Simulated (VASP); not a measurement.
A run of VASP 6.6.1 is set up as follows.

The input INCAR:

```
PREC     = Accurate       # precision mode
ENCUT    = 520            # plane-wave cutoff, eV
EDIFF    = 1E-7           # SCF threshold, eV
ISMEAR   = -1             # smearing method
SIGMA    = 0.05           # smearing width, eV
LREAL    = Auto         
LASPH    = True           # aspherical terms in the spheres
NELM     = 80             # most SCF steps
ALGO     = Fast           # electronic algorithm
ISIF     = 2              # what is computed and relaxed
LWAVE    = False          # write WAVECAR
LCHARG   = False          # write CHGCAR
GGA      = PS             # functional
NBANDS   = 72             # bands
```

The input KPOINTS:

```
regular mesh
0
Gamma
  2 2 2
```

The input POSCAR:

```
Ta4Cu3N8
1.0
   -3.1987200000     -1.8467820000      5.9289200000
    3.1987200000     -1.8467820000      5.9289200000
    0.0000000000      3.6935640000      5.9289200000
Ta Cu N
4 3 8
Direct
    0.4733983438      0.5426760548      0.5030555610
   -0.0079819204      0.0427571253      0.5060484189
   -0.0086994036      0.4784954743     -0.0198152985
    0.4923954955      0.0067950053     -0.0049014904
    0.0150350407     -0.0512727324      0.0326451318
    0.5256238062     -0.0577970622      0.5439932840
    0.0813198364      0.4427143942      0.4693507367
    0.1039636220      0.0663860910      0.1348829433
    0.9085127211      0.8534907123      0.8942138879
    0.5939588958      0.6290354264      0.1050215728
    0.4168508505      0.3633294420      0.8771535896
    0.6212866130      0.1004532796      0.6061073376
    0.3701438741      0.8982926336      0.4256662969
    0.1544200053      0.5448886928      0.5964078911
    0.9348066472      0.3851805467      0.3536228396
```

Potentials or basis: VASP PAW PBE potentials, release 64 (Ta_pv, Cu, N).

Run with:

```sh
$ cat potpaw_PBE.64/Ta_pv/POTCAR potpaw_PBE.64/Cu/POTCAR potpaw_PBE.64/N/POTCAR > POTCAR
$ mpirun -np 1 vasp_std > vasp.out
```

Task: Estimate the pressure.

Result: -7.2 GPa.

Task: What does it give for the largest force?

Result: 3.202 eV/Å.

Task: Predict the band gap on the k mesh.

Result: None (metal or under the smearing width).

Forces in eV/Å, atoms in the order of the input:
```
Ta  -2.986  0.346 -1.103
Ta  -0.880  1.280 -2.079
Ta   1.476  0.467 -0.560
Ta  -1.296 -0.840 -0.917
Cu   0.155 -0.170 -1.293
Cu   0.669 -0.403  0.195
Cu   0.553  0.151 -0.947
N    0.580 -0.655  0.997
N    0.375 -0.152  1.829
N   -2.140  0.396  0.744
N    1.746  0.057  0.644
N   -0.641  0.531 -0.708
N   -0.589 -1.109  1.054
N    1.206  0.673  0.376
N    1.775 -0.572  1.768
```

Caveat: the k mesh is coarse (spacing up to 0.59 Å⁻¹), so the values aren't converged; the PAW data sets were made with another functional, which shifts forces and pressure a little; the run has no spin polarisation. With open d or f shells a metallic result of PBEsol can be an artefact of self-interaction; +U or a hybrid may open a gap.

Cost: the PBEsol single point behind this (15 atoms in its input) took 17 min on one MPI rank of AMD EPYC 7R43 (Zen 3). The host was shared with other jobs.
